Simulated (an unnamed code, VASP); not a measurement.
# Al2O3 (amorphous Al2O3): VASP beside the unnamed code

Aim: how closely do two programs agree when they are given the same cell, functional and k mesh? The cell is taken from a series of runs on this material, whose earlier steps may have relaxed, scaled, displaced or heated it; both programs get it as it stands.

Method: plane waves, with VASP 6.6.1 beside it; revPBE, in the unnamed code.

**1. Set-up**

The cell holds 155 atoms: 62 Al and 93 O. Its edges and angles: a = 12.278 Å, b = 12.083 Å, c = 12.186 Å, α = 91.0°, β = 90.5°, γ = 89.2°. As first built, before any earlier steps moved the atoms or strained the cell (in the runner's words): 155 atoms (62 Al, 93 O) placed at random at 3 g/cm^3, melted at 5000 K for 10 ps at fixed volume with the Morse and Coulomb pair potential with partial charges (Pedone, Malavasi, Menziani, Cormack and Segre, J. Phys. Chem. B 110, 11780 (2006)). Quenched from 5000 K to 300 K at 20 K/ps and fixed volume, held 5 ps, then minimised at fixed cell.

**2. The unnamed code: single point, revPBE**

The unnamed code runs on its default PAW (the set named soft_2) files.

With cell and atoms fixed, the geometry can't cause a difference; cores, projectors, grids and the points listed under the comparison can.

input.yaml reads:

```yaml
crystal:
  lattice:
    - [12.27732, 0.08371, -0.05457]
    - [0.08371, 12.0823, -0.10566]
    - [-0.05457, -0.10566, 12.18521]
  atoms:
    - { symbol: Al, position: [0.59463, 0.04543, 0.40154] }
    - { symbol: Al, position: [0.36982, 0.99441, 0.24455] }
    - { symbol: Al, position: [0.98504, 0.89032, 0.69717] }
    - { symbol: Al, position: [0.05079, 0.66628, 0.56601] }
    - { symbol: Al, position: [0.35177, 0.23589, 0.17186] }
    - { symbol: Al, position: [0.28283, 0.59802, 0.30267] }
    - { symbol: Al, position: [0.24738, 0.89686, 0.69384] }
    - { symbol: Al, position: [0.10273, 0.60376, 0.09581] }
    - { symbol: Al, position: [0.56794, 0.29343, 0.16577] }
    - { symbol: Al, position: [0.78072, 0.87542, 0.3528] }
    - { symbol: Al, position: [0.46328, 0.6747, 0.96205] }
    - { symbol: Al, position: [0.00594, 0.93444, 0.33497] }
    - { symbol: Al, position: [0.83692, 0.12029, 0.75258] }
    - { symbol: Al, position: [0.21845, 0.85594, 0.33733] }
    - { symbol: Al, position: [0.8081, 0.48252, 0.84897] }
    - { symbol: Al, position: [0.22372, 0.64285, 0.70738] }
    - { symbol: Al, position: [0.98925, 0.6828, 0.32459] }
    - { symbol: Al, position: [0.22775, 0.10632, 0.38887] }
    - { symbol: Al, position: [0.29041, 0.44849, 0.4889] }
    - { symbol: Al, position: [0.86208, 0.52499, 0.19491] }
    - { symbol: Al, position: [0.92853, 0.05383, 0.10239] }
    - { symbol: Al, position: [0.63639, 0.1732, 0.58762] }
    - { symbol: Al, position: [0.69269, 0.97469, 0.9429] }
    - { symbol: Al, position: [0.4847, 0.58947, 0.71759] }
    - { symbol: Al, position: [0.10282, 0.11727, 0.73695] }
    - { symbol: Al, position: [0.73981, 0.36384, 0.62711] }
    - { symbol: Al, position: [0.58088, 0.82411, 0.52973] }
    - { symbol: Al, position: [0.08067, 0.53399, 0.8798] }
    - { symbol: Al, position: [0.89022, 0.71264, 0.8769] }
    - { symbol: Al, position: [0.40737, 0.48343, 0.11635] }
[... 119 atom lines left out ...]
    - { symbol: O, position: [0.2615, 0.88408, 0.20153] }
    - { symbol: O, position: [0.19535, 0.12429, 0.84961] }
    - { symbol: O, position: [0.28012, 0.34431, 0.91166] }
    - { symbol: O, position: [0.14797, 0.24201, 0.41221] }
    - { symbol: O, position: [0.98369, 0.82378, 0.8331] }
    - { symbol: O, position: [0.28711, 0.85484, 0.55965] }
kpoints:
  mp_grid: { grid: [1, 1, 1] }
hamiltonian:
  xc: revpbe
scf:
  occupations: { method: gaussian, width: 0.05 }
output:
  forces: true
  stress: true
  populations: true
  dos:
    method: { smearing: { sigma: 0.08 } }
    de: 0.1
    projected: { site_lists: { Al: [Al], O: [O] } }
  eigenvalues: true
  write_density: true
  write_potential: true
  volumetric_format: npy
```

Run with:

```console
$ dft run input.yaml --threads 4 --pin off --max-ram 8192MiB --backend cpu --events-out ev --progress --plain --runs-dir out
```

Numbers of over 12 decimals in the logs are rounded to 6 here.

The program printed:

```text
Engine: dft, x86_64-unknown-linux-gnu
Pseudopotentials: kind: paw
Pseudopotential: Al, paw, valence charge 3, recommended cutoff 420 eV (normal), Al.paw
Pseudopotential: O, paw, valence charge 6, recommended cutoff 420 eV (normal), O.paw
Functional definition: revPBE
  parameter kappa = 1.245
  parameter beta = 0.066725
  exchange = pbe_x(kappa = kappa, mu = beta*pi^2/3)
  correlation = pbe_c(beta = beta)
Crystal: 155 atoms, lattice volume = 1807.275 Å³
Basis set: ecut = 420 eV, 35321 PW (Γ), exchange–correlation on 180×162×180 points (8 copies of the dense FFT grid, shifted against one another)
Bands: 527, of which v1, the nominal top of the filled ones, is band 372 counted from 1 (371 counted from 0)
Symmetry: 1 space group operations
Space group: P1 (ITA 1), of the structure as read, at distance tolerance 1.2e-4 Å
k-points: 1
Non-local potential: Al, projectors of the file, l = 0: 2, l = 1: 2, l = 2: 1
Non-local potential: O, projectors of the file, l = 0: 2, l = 1: 2, l = 2: 1
PAW form: soft (Blöchl's): semilocal exchange-correlation on the pseudo side does not see the compensation charge
PAW frozen core: Al, regenerated for the run's functional, and the local potential with it (the file was generated under x = pbe(κ = 0.804, μ = 0.219515), c = pbe(β = 0.066725))
PAW frozen core: O, regenerated for the run's functional, and the local potential with it (the file was generated under x = pbe(κ = 0.804, μ = 0.219515), c = pbe(β = 0.066725))
PAW one-centre angular grid: Al, 110 points (default); XC on 64 Gauss nodes
PAW one-centre angular grid: O, 110 points (default); XC on 64 Gauss nodes
Initial density: superposition of atomic densities (neutral atoms: chi_scale 0, normalization atom), corrected by the library's trained network
Initial wavefunctions: pseudopotential atomic-orbital guess
Functional: x = revpbe(κ = 1.245, μ = 0.219515), c = pbe(β = 0.066725)
SCF iter   1: F=—  HF=-86555.574804 eV  |F-HF|=—  |Δ(HF+E_count)|=         —  Δρ=4.10e-3  dr2=4.22e-1  ethr=1.77e-3  ⟨swp⟩=6.0  Hψ=2370  notcnv=0  defer=62
preconditioner: auto → Resta (q_TF=auto, 2.353 Å⁻¹)  ε∞=3.4  [insulator: Δε(μ)=3.424 eV  Ē_g=15.470 eV  σ=0.050 eV  W_gap=1.00  n_scr=400 (ndim 8)  ℏωp=23.8 eV  f_vac=0.046  D(μ)=0.00/eV (n_scr^D=0)  ε∞_Penn≈3.4]
SCF iter   2: F=—  HF=-86555.507459 eV  |F-HF|=—  |Δ(HF+E_count)|=   6.73e-2  Δρ=2.07e-3  dr2=6.45e-2  ethr=5.67e-5  ⟨swp⟩=2.0  Hψ=817  notcnv=0  defer=148
SCF iter   3: F=—  HF=-86555.510419 eV  |F-HF|=—  |Δ(HF+E_count)|=   2.96e-3  Δρ=8.35e-4  dr2=2.01e-2  ethr=8.67e-6  ⟨swp⟩=3.0  Hψ=666  notcnv=0  defer=148
SCF iter   4: F=—  HF=-86555.513130 eV  |F-HF|=—  |Δ(HF+E_count)|=   2.71e-3  Δρ=2.68e-4  dr2=1.34e-3  ethr=2.70e-6  ⟨swp⟩=2.0  Hψ=667  notcnv=0  defer=148
SCF iter   5: F=—  HF=-86555.513906 eV  |F-HF|=—  |Δ(HF+E_count)|=   7.77e-4  Δρ=1.82e-4  dr2=5.14e-4  ethr=1.81e-7  ⟨swp⟩=2.0  Hψ=736  notcnv=0  defer=148
SCF iter   6: F=—  HF=-86555.514087 eV  |F-HF|=—  |Δ(HF+E_count)|=   1.81e-4  Δρ=3.18e-5  dr2=2.40e-5  ethr=6.91e-8  ⟨swp⟩=2.0  Hψ=671  notcnv=0  defer=148
SCF iter   7: F=—  HF=-86555.516928 eV  |F-HF|=—  |Δ(HF+E_count)|=   2.84e-3  Δρ=2.57e-5  dr2=9.24e-6  ethr=3.23e-9  ⟨swp⟩=2.0  Hψ=899  notcnv=0  defer=148
SCF iter   8: F=—  HF=-86555.516930 eV  |F-HF|=—  |Δ(HF+E_count)|=   2.07e-6  Δρ=8.42e-6  dr2=1.11e-6  ethr=1.24e-9  ⟨swp⟩=2.0  Hψ=736  notcnv=0  defer=148
SCF iter   9: F=-86555.516931 eV  HF=-86555.516931 eV  |F-HF|=6.53e-8  |Δ(HF+E_count)|=   9.62e-7  Δρ=2.16e-6  dr2=8.38e-8  ethr=1.34e-11  ⟨swp⟩=16.0  Hψ=4503  notcnv=0
SCF 1 converged in 9 iterations: F = -86555.516931 eV  dr2 = 8.38e-8
  greatest PAW one-centre occupation: 0.864 electrons in one spin orbital (limit 2), on the O atom at site 121 (counted from 0), in its partial waves of l = 0
SCF converged after 9 iterations
Free energy (F): -86555.516931 eV
Harris-Foulkes:  -86555.516931 eV  (|F-HF|=6.53e-8)
Internal energy: -86555.516931 eV  (E = F + TS)
E sigma→0 (E₀):  -86555.516931 eV
Fermi energy:    6.484783 eV
--- Per-component energies (eV) ---
  E_band       = -1487.297091
  E_kinetic    = 18112.250142
  E_local      = -41386.841965  (includes V_loc(G=0)·N_el)
  E_nonlocal   = 4968.097700
  E_hartree    = 15529.195849
  E_xc         = -9453.261128
  E_vxc        = -10684.563939  (∫ρ·V_xc dr)
  E_paw        = -43941.817554  (= ΣΔE_a)
  E_vpaw       = -3554.845083  (= ΣTr[D̂ρ^β])
  E_aug_tail   = 0.231889  (compensation charges beyond the density's cutoff)
  E_ewald      = -30381.042438
  E_core_change = -2.329426  (= ΣΔE_core)
  E_smearing   = -0.000000  (= −TS)
  E_closure    = 0.000000  (closes the sum)
  Σ components = -86555.516931   (vs F -86555.516931, Δ=0.00e0)
--- Forces (eV/Å), atoms counted from 1 ---
  atom   1  Al     0.00143090     0.00012820     0.00048040
  atom   2  Al     0.00208746     0.00157186     0.00154385
[...]
0.006523       0.000809      -0.011160
       -0.007826      -0.011160       0.014253
  P = ⅓ Tr σ = 0.0122 GPa (0.122 kbar)
--- Band table (eV) ---
  k-point 0: bands = [... 368 lower, 4.5205, 4.5858, 4.6366, 4.8159, 8.1537, 9.5848, 9.7583, 9.7840, ... 151 higher]
--- Löwdin populations: 155 sites ---
  site symbol       q [e]
     0     Al      1.6510
     1     Al      1.6546
     2     Al      1.6228
     3     Al      1.6413
     4     Al      1.6504
     5     Al      1.6391
     6     Al      1.5921
     7     Al      1.6182
     8     Al      1.6206
     9     Al      1.6422
    10     Al      1.6135
    11     Al      1.5789
    12     Al      1.6223
    13     Al      1.6145
    14     Al      1.6369
    15     Al      1.6711
    16     Al      1.6134
    17     Al      1.6393
    18     Al      1.6290
    19     Al      1.6075
    20     Al      1.5982
    21     Al      1.6625
    22     Al      1.6610
    23     Al      1.6294
[...]
147      O      6.8393
   148      O      6.8446
   149      O      6.8612
   150      O      6.8572
   151      O      6.8406
   152      O      6.8359
   153      O      6.8361
   154      O      6.8421
  spilling = 0.008355 (of n_electrons = 744.000000)
```

Wall time 15 s (4 threads of AMD EPYC 9R45 (Zen 5), shared host); peak memory 2.8 GiB.

**3. VASP: single point, revPBE**

The same cell, functional, mesh and smearing now go to VASP, with its own data sets.

Lines of VASP's logs that name or quote its potential files are left out.

INCAR reads:

```
SYSTEM = Al2O3
PREC = Accurate
ENCUT = 600
EDIFF = 1E-06
NELM = 120
ISMEAR = 0
SIGMA = 0.05
LREAL = Auto
ALGO = Normal
GGA = RE
NBANDS = 480
LORBIT = 11
LWAVE = .FALSE.
LCHARG = .FALSE.
ISIF = 2
LASPH = .TRUE.
GGA_COMPAT = .FALSE.
EFERMI = MIDGAP
```

POSCAR reads:

```
Al2O3
1.0
   12.2773200000      0.0837100000     -0.0545700000
    0.0837100000     12.0823000000     -0.1056600000
   -0.0545700000     -0.1056600000     12.1852100000
Al O
62 93
Direct
    0.5946300000      0.0454300000      0.4015400000
    0.3698200000      0.9944100000      0.2445500000
    0.9850400000      0.8903200000      0.6971700000
    0.0507900000      0.6662800000      0.5660100000
    0.3517700000      0.2358900000      0.1718600000
    0.2828300000      0.5980200000      0.3026700000
    0.2473800000      0.8968600000      0.6938400000
    0.1027300000      0.6037600000      0.0958100000
    0.5679400000      0.2934300000      0.1657700000
    0.7807200000      0.8754200000      0.3528000000
    0.4632800000      0.6747000000      0.9620500000
    0.0059400000      0.9344400000      0.3349700000
    0.8369200000      0.1202900000      0.7525800000
    0.2184500000      0.8559400000      0.3373300000
    0.8081000000      0.4825200000      0.8489700000
    0.2237200000      0.6428500000      0.7073800000
    0.9892500000      0.6828000000      0.3245900000
    0.2277500000      0.1063200000      0.3888700000
    0.2904100000      0.4484900000      0.4889000000
    0.8620800000      0.5249900000      0.1949100000
    0.9285300000      0.0538300000      0.1023900000
    0.6363900000      0.1732000000      0.5876200000
    0.6926900000      0.9746900000      0.9429000000
    0.4847000000      0.5894700000      0.7175900000
    0.1028200000      0.1172700000      0.7369500000
    0.7398100000      0.3638400000      0.6271100000
    0.5808800000      0.8241100000      0.5297300000
    0.0806700000      0.5339900000      0.8798000000
    0.8902200000      0.7126400000      0.8769000000
    0.4073700000      0.4834300000      0.1163500000
[... 119 atom lines left out ...]
    0.2615000000      0.8840800000      0.2015300000
    0.1953500000      0.1242900000      0.8496100000
    0.2801200000      0.3443100000      0.9116600000
    0.1479700000      0.2420100000      0.4122100000
    0.9836900000      0.8237800000      0.8331000000
    0.2871100000      0.8548400000      0.5596500000
```

KPOINTS reads:

```
Automatic mesh
0
Gamma
1 1 1
0 0 0
```

PAW data sets: Al and O (PBE family, release 64).

Run with:

```console
$ export OMP_NUM_THREADS=3
$ mpirun -np 1 vasp_gam
```

The program printed:

```text
[banner, memory and clock lines left out]
running    1 mpi-ranks, on    1 nodes
[...]
Offloading initialized ...    1 GPUs detected
[...]
|                                                                             |
|               ----> ADVICE to this user running VASP <----                  |
|                                                                             |
|     You enforced a specific xc type in the INCAR file but a different       |
|     [... a line on the potential file left out ...]
|     I HOPE YOU KNOW WHAT YOU ARE DOING!                                     |
|                                                                             |

 LDA part: xc-table for (Slater+PW92), standard interpolation
 POSCAR, INCAR and KPOINTS ok, starting setup
[...]
entering main loop
       N       E                     dE             d eps       ncg     rms          rms(c)
DAV:   1     0.691383658838E+04    0.69138E+04   -0.46735E+05   968   0.170E+03
DAV:   2    -0.607595650059E+03   -0.75214E+04   -0.72451E+04  1200   0.375E+02
DAV:   3    -0.124452132479E+04   -0.63693E+03   -0.63211E+03  1136   0.114E+02
DAV:   4    -0.125699068582E+04   -0.12469E+02   -0.12419E+02  1128   0.175E+01
[...]
DAV:  17    -0.109484366172E+04    0.14485E-05   -0.67736E-05  1152   0.165E-02    0.171E-02
DAV:  18    -0.109484365851E+04    0.32161E-05   -0.12520E-05  1128   0.768E-03    0.863E-03
DAV:  19    -0.109484365882E+04   -0.31676E-06   -0.52390E-06  1048   0.413E-03
   1 F= -.10948437E+04 E0= -.10948437E+04  d E =0.000000E+00
```

Hardware: 1 × NVIDIA H100 80GB HBM3 (shared with other runs) with 1 MPI rank × 3 threads of AMD EPYC 7R13 (Zen 3), shared host.

Parts of OUTCAR (step 3):

```text
  FREE ENERGIE OF THE ION-ELECTRON SYSTEM (eV)
  ---------------------------------------------------
  free  energy   TOTEN  =     -1094.8436588238 eV

  energy  without entropy=    -1094.8436588238  energy(sigma->0) =    -1094.84365882

[... 2 further parts left out ...]
[key lines of the parts left out:]
E-fermi :   5.3112
```

The run ends at a pressure of -0.65 GPa, with forces up to 0.033 eV/Å.

**4. Comparison**

Known differences besides the potentials themselves: the cutoff is 420 eV in the unnamed code and 600 eV in VASP (PREC = Accurate, projectors in real space); the unnamed code makes its cores anew for this functional, VASP keeps those of its PBE data sets. Total energies have different zeros and are not compared.

Both answers:

```csv
quantity,unnamed code,VASP,difference
pressure (GPa),0.01,-0.65,+0.66
gap on the k mesh (eV),3.338,3.327,+0.011
```

The largest component of a force difference here is 28 meV/Å. A gap on the mesh is an upper bound, since the band edges may lie between its points.

**5. Summary of results**

```
difference in gap on the k mesh (single point, revPBE) : 0.011 eV
r.m.s. force difference (single point, revPBE)         : 8.9 meV/Å
difference in pressure (single point, revPBE)          : 0.66 GPa
```

In words: The r.m.s. force difference is 8.9 meV/Å (single point, revPBE), within the 12 meV/Å picked in this series as the mark of a large difference. How closely two codes agree says nothing of how well the functional describes the real material.

[Lines on the potential files, build, host, timing and source positions are cut from VASP's logs without a mark.]

[Logs are printed without paths, hosts, clocks, repeated set-up lines and the standing remarks that a program may print on its own settings, such as how far it seeks lower states.]

[Hosts, paths, dates, database ids (printed as entryN), source tags and the programs' standing remarks are cut or masked in the printed files.]

[VASP runs that did not converge can be left out without a line of their own.]
